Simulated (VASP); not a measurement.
# TaCuN2 (R-3m) in VASP: single point with r2SCAN

Aim: the single point of TaCuN2 with r2SCAN.

All numbers are computed with VASP 6.6.1; they aren't measurements. Logs are shortened: lines on timing, memory, paths and dates and some standing lists are left out, and cuts for length are marked.

### Step 1. The cell of the first run

The structure is trigonal, space group R-3m (No. 166). The conventional cell has a = 3.140 Å, b = 3.140 Å, c = 17.385 Å, α = 90.00°, β = 90.00°, γ = 120.00°. Ta (site symmetry -3m) has 6 N at 2.10 Å within 2.8 Å. Cu (site symmetry -3m) has 2 N at 1.85 Å within 2.4 Å. Within 2.4 Å of N (site symmetry 3m) lie 1 Cu at 1.85 Å and 3 Ta at 2.10 Å.

### Step 2. Single point, r2SCAN

Contents of POSCAR:

```
TaCuN2
1.0
    1.5697530749      0.9062990211      5.7950618379
   -1.5697530749      0.9062990211      5.7950618379
    0.0000000000     -1.8125930600      5.7950626171
Ta Cu N
1 1 2
Direct
    0.5000000000      0.5000000000      0.5000000000
    0.0000000000      0.0000000000      0.0000000000
    0.1061453056      0.1061453056      0.1061453056
    0.8938546944      0.8938546944      0.8938546944
```

Contents of INCAR.step1:

```
PREC = Accurate
ENCUT = 520
ISMEAR = -1
SIGMA = 0.0413
LREAL = F
LASPH = T
NELM = 100
NBANDS = 24
GGA = PE
ALGO = Normal
EDIFF = 1E-4
LWAVE = T
LCHARG = F
```

Contents of INCAR.step2:

```
PREC = Accurate
ENCUT = 520
EDIFF = 1E-7
ISMEAR = -1
SIGMA = 0.0413
LREAL = F
LASPH = T
NELM = 100
ALGO = Normal
ISIF = 2
LWAVE = F
LCHARG = F
METAGGA = R2SCAN
LMIXTAU = T
NBANDS = 24
ISTART = 1
```

Contents of KPOINTS:

```
regular mesh
0
Gamma
  7 7 7
```

Potentials or basis: VASP PAW PBE potentials, release 64 (Ta_pv, Cu, N).

Started as:

```bash
> cat potpaw_PBE.64/Ta_pv/POTCAR potpaw_PBE.64/Cu/POTCAR potpaw_PBE.64/N/POTCAR > POTCAR
> cp INCAR.step1 INCAR
> mpirun -np 1 vasp_std > vasp.out
> cp INCAR.step2 INCAR
> mpirun -np 1 vasp_std > vasp.out
```

OUTCAR:

```text
PREC = Accurate
   ENCUT = 520
   EDIFF = 1E-7
   ISMEAR = -1
   LREAL = F
   LASPH = T
   NELM = 100
   ISIF = 2
   METAGGA = R2SCAN
   ISTART = 1

 ion  position               nearest neighbor table
   1  0.500  0.500  0.500-   3 2.10   3 2.10   4 2.10   4 2.10   3 2.10   4 2.10
   2  0.000  0.000  0.000-   3 1.85   4 1.85
   3  0.106  0.106  0.106-   2 1.85   1 2.10   1 2.10   1 2.10
   4  0.894  0.894  0.894-   2 1.85   1 2.10   1 2.10   1 2.10

  LATTYP: Found a trigonal (rhomboedric) cell.
 ALAT       =     6.0719226228
 COS(alpha) =     0.8663280685

  Lattice vectors:

 A1 = (   1.5697530749,   0.9062990211,   5.7950618379)
 A2 = (  -1.5697530749,   0.9062990211,   5.7950618379)
 A3 = (   0.0000000000,  -1.8125930600,   5.7950626171)

Analysis of symmetry for initial positions (statically):
=====================================================================
 Subroutine PRICEL returns:
 Original cell was already a primitive cell.

 Routine SETGRP: Setting up the symmetry group for a
 trigonal (rhombohedral) supercell.

 Subroutine GETGRP returns: Found 12 space group operations
 (whereof 12 operations were pure point group operations)
 out of a pool of 12 trial point group operations.

The static configuration has the point symmetry D_3d.

Analysis of symmetry for dynamics (positions and initial velocities):
=====================================================================
 Subroutine PRICEL returns:
 Original cell was already a primitive cell.

 Routine SETGRP: Setting up the symmetry group for a
 trigonal (rhombohedral) supercell.

 Subroutine GETGRP returns: Found 12 space group operations
 (whereof 12 operations were pure point group operations)
 out of a pool of 12 trial point group operations.

The dynamic configuration has the point symmetry D_3d.

 Subroutine INISYM returns: Found 12 space group operations
 (whereof 12 operations are pure point group operations),
 and found     1 'primitive' translations

----------------------------------------------------------------------------------------

                                     Primitive cell

  volume of cell :      49.4665

  direct lattice vectors                    reciprocal lattice vectors
     1.569753075  0.906299021  5.795061838     0.318521434  0.183898452  0.057520182
    -1.569753075  0.906299021  5.795061838    -0.318521434  0.183898452  0.057520182
     0.000000000 -1.812593060  5.795062617     0.000000000 -0.367796855  0.057520340

  length of vectors
     6.071922623  6.071922623  6.071922623     0.372267532  0.372267532  0.372267532

  position of ions in fractional coordinates (direct lattice)
     0.500000000  0.500000000  0.500000000
     0.000000000  0.000000000  0.000000000
     0.106145306  0.106145306  0.106145306
     0.893854694  0.893854694  0.893854694

  ion indices of the primitive-cell ions
   primitive index   ion index
                 1           1
                 2           2
                 3           3
                 4           4

----------------------------------------------------------------------------------------

 KPOINTS: regular mesh

Automatic generation of k-mesh.
 Grid dimensions read from file:
 generate k-points for:    7    7    7

 Generating k-lattice:

  Cartesian coordinates                     Fractional coordinates (reciprocal lattice)
     0.045503062  0.026271207  0.008217169     0.142857143 -0.000000000  0.000000000
    -0.045503062  0.026271207  0.008217169    -0.000000000  0.142857143  0.000000000
     0.000000000 -0.052542408  0.008217191     0.000000000  0.000000000  0.142857143

  Length of vectors
     0.053181076  0.053181076  0.053181076

  Shift w.r.t. Gamma in fractional coordinates (k-lattice)
     0.000000000  0.000000000  0.000000000

 Subroutine IBZKPT returns following result:
 ===========================================

 Found     44 irreducible k-points:

 Following reciprocal coordinates:
            Coordinates               Weight
  0.000000  0.000000  0.000000      1.000000
  0.142857 -0.000000  0.000000      6.000000
  0.285714 -0.000000  0.000000      6.000000
  0.428571  0.000000 -0.000000      6.000000
  0.142857  0.142857  0.000000      6.000000
  0.285714  0.142857  0.000000     12.000000
[... 16 lines left out ...]
  0.285714  0.285714  0.142857      6.000000
  0.428571  0.285714  0.142857     12.000000
 [... further k-points ...]
   k-points           NKPTS =     44   k-points in BZ     NKDIM =     44   number of bands    NBANDS=     24
   number of dos      NEDOS =    301   number of ions     NIONS =      4
   total plane-waves  NPLWV = 110592
   dimension x,y,z NGX =    48 NGY =   48 NGZ =   48
   dimension x,y,z NGXF=    96 NGYF=   96 NGZF=   96
   ions per type =               1   1   2
   NGX,Y,Z   is equivalent  to a cutoff of  13.14, 13.14, 13.14 a.u.
   NGXF,Y,Z  is equivalent  to a cutoff of  26.28, 26.28, 26.28 a.u.
 SYSTEM =  unknown system
   PREC   = accura    normal or accurate (medium, high low for compatibility)
   ISTART =      1    job   : 0-new  1-cont  2-samecut
   ICHARG =      0    charge: 1-file 2-atom 10-const
   ISPIN  =      1    spin polarized calculation?
   LNONCOLLINEAR =      F non collinear calculations
   LSORBIT =      F    spin-orbit coupling
   LASPH  =      T    aspherical Exc in radial PAW
   ENCUT  =  520.0 eV  38.22 Ry    6.18 a.u.  11.29 11.29 11.29*2*pi/ulx,y,z
   NELM   =    100;   NELMIN=  2; NELMDL=  0     # of ELM steps
   EDIFF  = 0.1E-06   stopping-criterion for ELM
   LREAL  =      F    real-space projection
   EDIFFG = 0.1E-05   stopping-criterion for IOM
   NSW    =      0    number of steps for IOM
   IBRION =     -1    ionic relax: 0-MD 1-quasi-New 2-CG
   NFREE  =      0    steps in history (QN), initial steepest desc. (CG)
   ISIF   =      2    stress and relaxation
   ISYM   =      2    0-nonsym 1-usesym 2-fastsym
   POTIM  = 0.5000    time-step for ionic-motion
   TEBEG  =    0.0;   TEEND  =   0.0 temperature during run
   PSTRESS=    0.0 pullay stress
   NELECT =      32.0000    total number of electrons
   NUPDOWN=      -1.0000    fix difference up-down
   EMIN   =  10.00;   EMAX   =-10.00  energy-range for DOS
   EFERMI =   0.00;   METHOD = LEGACY
   ISMEAR =    -1;   SIGMA  =   0.04  broadening in eV -4-tet -1-fermi 0-gaus
   EFERMI_NEDOS =   21; number of points for ismear=-14 and -15
   IALGO  =     38    algorithm
   IMIX   =      4    mixing-type and parameters
     AMIX     =   0.40;   BMIX     =  1.00
     AMIX_MAG =   1.60;   BMIX_MAG =  1.00
  volume/ion in A,a.u.               =      12.37        83.45
  Fermi-wavevector in a.u.,A,eV,Ry     =   1.415862  2.675592 27.275138  2.004666
  Thomas-Fermi vector in A             =   2.537257
   LORBIT       =      0    0 simple, 1 ext, 2 COOP (PROOUT), +10 PAW based schemes
   METAGGA = R2SCAN    functional components
   LHFCALC =     F    Hartree Fock is set to
   AEXX    =    0.0000 exact exchange contribution
   IVDW    =     0    specifies the selected vdW correction
   LEPSILON=     F    determine dielectric tensor
   LRPA    =     F    only Hartree local field effects (RPA)
 non-spin polarized calculation
  energy-cutoff  :      520.00
  volume of cell :       49.47
 maximum number of plane-waves:      1345
 NGX is ok and might be reduce to    48
   NGX = 23   NGY = 23   NGZ = 23

 number of electron      31.9999999 magnetization

 Free energy of the ion-electron system (eV)
  ---------------------------------------------------
  ext. energy  EPLUGINS =         0.00000000
  ---------------------------------------------------
  free energy    TOTEN  =       -80.53425144 eV

  energy without entropy =      -80.53425051  energy(sigma->0) =      -80.53425098

 E-fermi :   5.3847     XC(G=0): -12.2773

 val. band max:        4.9677457858   @ k =   0.4286   0.4286   0.4286
 cond. band min:       5.8266139250   @ k =  -0.4286   0.1429   0.1429
 fundamental gap:      0.8588681392
 Fermi energy:         5.3846597321

 k-point     1 :       0.0000    0.0000    0.0000
  band No.  band energies     occupation
      1     -31.7591      2.00000
      2     -31.4206      2.00000
      3     -31.4206      2.00000
      4     -12.2246      2.00000
      5      -9.4593      2.00000
      6      -2.8097      2.00000
[... 16 lines left out ...]
     23      13.3134      0.00000
     24      14.9237      0.00000

 k-point     2 :       0.1429   -0.0000    0.0000
  band No.  band energies     occupation
      1     -31.7365      2.00000
      2     -31.5446      2.00000
      3     -31.4467      2.00000
      4     -11.8427      2.00000
      5      -9.6772      2.00000
      6      -2.4333      2.00000
[... 16 lines left out ...]
     23      14.9237      0.00000
     24      14.9930      0.00000

 k-point     3 :       0.2857   -0.0000    0.0000
  band No.  band energies     occupation
      1     -31.8151      2.00000
      2     -31.6833      2.00000
      3     -31.5049      2.00000
      4     -11.0083      2.00000
      5     -10.0606      2.00000
      6      -1.6043      2.00000
[... 16 lines left out ...]
     23      14.2959      0.00000
     24      14.9462      0.00000

 k-point     4 :       0.4286    0.0000   -0.0000
  band No.  band energies     occupation
      1     -32.0210      2.00000
      2     -31.6418      2.00000
      3     -31.5511      2.00000
      4     -10.8016      2.00000
      5      -9.7812      2.00000
      6      -1.9679      2.00000
[... 16 lines left out ...]
     23      13.3515      0.00000
     24      14.9384      0.00000

 k-point     5 :       0.1429    0.1429    0.0000
  band No.  band energies     occupation
      1     -31.7365      2.00000
      2     -31.5446      2.00000
      3     -31.4467      2.00000
      4     -11.8354      2.00000
      5      -9.6919      2.00000
      6      -2.4150      2.00000
[... 16 lines left out ...]
     23      14.7215      0.00000
     24      14.9432      0.00000

 k-point     6 :       0.2857    0.1429    0.0000
  band No.  band energies     occupation
      1     -31.7226      2.00000
      2     -31.6998      2.00000
      3     -31.5067      2.00000
      4     -11.1932      2.00000
      5     -10.0183      2.00000
      6      -1.8113      2.00000
[... 16 lines left out ...]
     23      14.9257      0.00000
     24      15.5356      0.00000
[... 379 lines left out ...]
 k-point    21 :      -0.2857    0.1429    0.1429
  band No.  band energies     occupation
      1     -32.0210      2.00000
      2     -31.6418      2.00000
      3     -31.5511      2.00000
      4     -10.8713      2.00000
      5      -9.6850      2.00000
      6      -2.0939      2.00000
[... 16 lines left out ...]
     23      13.5933      0.00000
     24      14.9367      0.00000

 k-point    22 :      -0.1429    0.1429    0.1429
  band No.  band energies     occupation
      1     -31.8151      2.00000
      2     -31.6832      2.00000
      3     -31.5049      2.00000
      4     -11.0686      2.00000
      5      -9.9784      2.00000
      6      -1.8950      2.00000
[... 16 lines left out ...]
     23      14.0491      0.00000
     24      14.9445      0.00000

 k-point    23 :       0.2857    0.2857    0.1429
  band No.  band energies     occupation
      1     -31.7366      2.00000
      2     -31.5446      2.00000
      3     -31.4467      2.00000
      4     -11.7707      2.00000
      5      -9.8159      2.00000
      6      -2.1227      2.00000
[... 16 lines left out ...]
     23      14.1731      0.00000
     24      14.9475      0.00000

 k-point    24 :       0.4286    0.2857    0.1429
  band No.  band energies     occupation
      1     -31.7226      2.00000
      2     -31.6999      2.00000
      3     -31.5067      2.00000
      4     -11.1104      2.00000
      5     -10.1357      2.00000
      6      -1.6837      2.00000
[... 16 lines left out ...]
     23      14.9142      0.00000
     24      15.2308      0.00000

 [... further k-points ...]

------------------------ aborting loop because EDIFF is reached ----------------------------------------

  FORCE on cell =-STRESS in cart. coord.  units (eV):
  Direction    XX          YY          ZZ          XY          YZ          ZX
  --------------------------------------------------------------------------------------
  -------------------------------------------------------------------------------------
  Total        0.2897113      0.2897113      0.5103027      0.0000000      0.0000001      0.0000000
  in kB        9.3834937      9.3834937     16.5282555      0.0000000      0.0000020      0.0000000
  external PRESSURE =      11.7650810 kB  Pullay stress =       0.0000000 kB

 VOLUME and BASIS-vectors are now :
 -----------------------------------------------------------------------------
  energy-cutoff  :      520.00
  volume of cell :       49.47
      direct lattice vectors                 reciprocal lattice vectors
     1.569753075  0.906299021  5.795061838     0.318521434  0.183898452  0.057520182
    -1.569753075  0.906299021  5.795061838    -0.318521434  0.183898452  0.057520182
     0.000000000 -1.812593060  5.795062617     0.000000000 -0.367796855  0.057520340

 POSITION                                       TOTAL-FORCE (eV/Angst)
 -----------------------------------------------------------------------------------
      0.00000      0.00000      8.69259        -0.000000     -0.000000      0.000000
      0.00000      0.00000      0.00000         0.000000     -0.000000     -0.000000
      0.00000      0.00000      1.84536        -0.000000     -0.000000     -0.021390
      0.00000      0.00000     15.53983        -0.000000      0.000000      0.021390
 -----------------------------------------------------------------------------------
    total drift:                               -0.000000      0.000000     -0.000000

  FREE ENERGIE OF THE ION-ELECTRON SYSTEM (eV)
  ---------------------------------------------------
  free  energy   TOTEN  =       -80.5342514401 eV

  energy  without entropy=      -80.5342505132  energy(sigma->0) =      -80.53425098
```

Wall time 9.4 min (1 thread of Intel Xeon Platinum 8488C (Sapphire Rapids), shared host); peak memory 0.39 GiB.

Results:

```yaml
Free_energy: -80.5343 eV
Pressure: 1.2 GPa
Largest_force: 0.021 eV/Å
Band_gap_on_the_k_mesh: 0.86 eV (least direct gap 1.21 eV)
```

Forces in eV/Å, atoms in the order of the input:
```
Ta   0.000  0.000  0.000
Cu   0.000  0.000  0.000
N    0.000  0.000 -0.021
N    0.000  0.000  0.021
```

Levels at points of the mesh, in eV from the valence-band top:
```csv
k point,band 12,band 13,band 14,band 15,band 16,band 17,band 18,band 19,band 20,band 21
"(0.00, 0.00, 0.00)",-1.91,-1.74,-1.74,-1.07,-1.07,1.51,1.51,1.95,4.79,8.19
```

Caveat: the PAW data sets were made with another functional, which shifts forces and pressure a little; spin-orbit coupling is left out, which moves the levels of the heavy elements. r2SCAN opens gaps a little over a GGA but as a rule still falls short of measured ones.
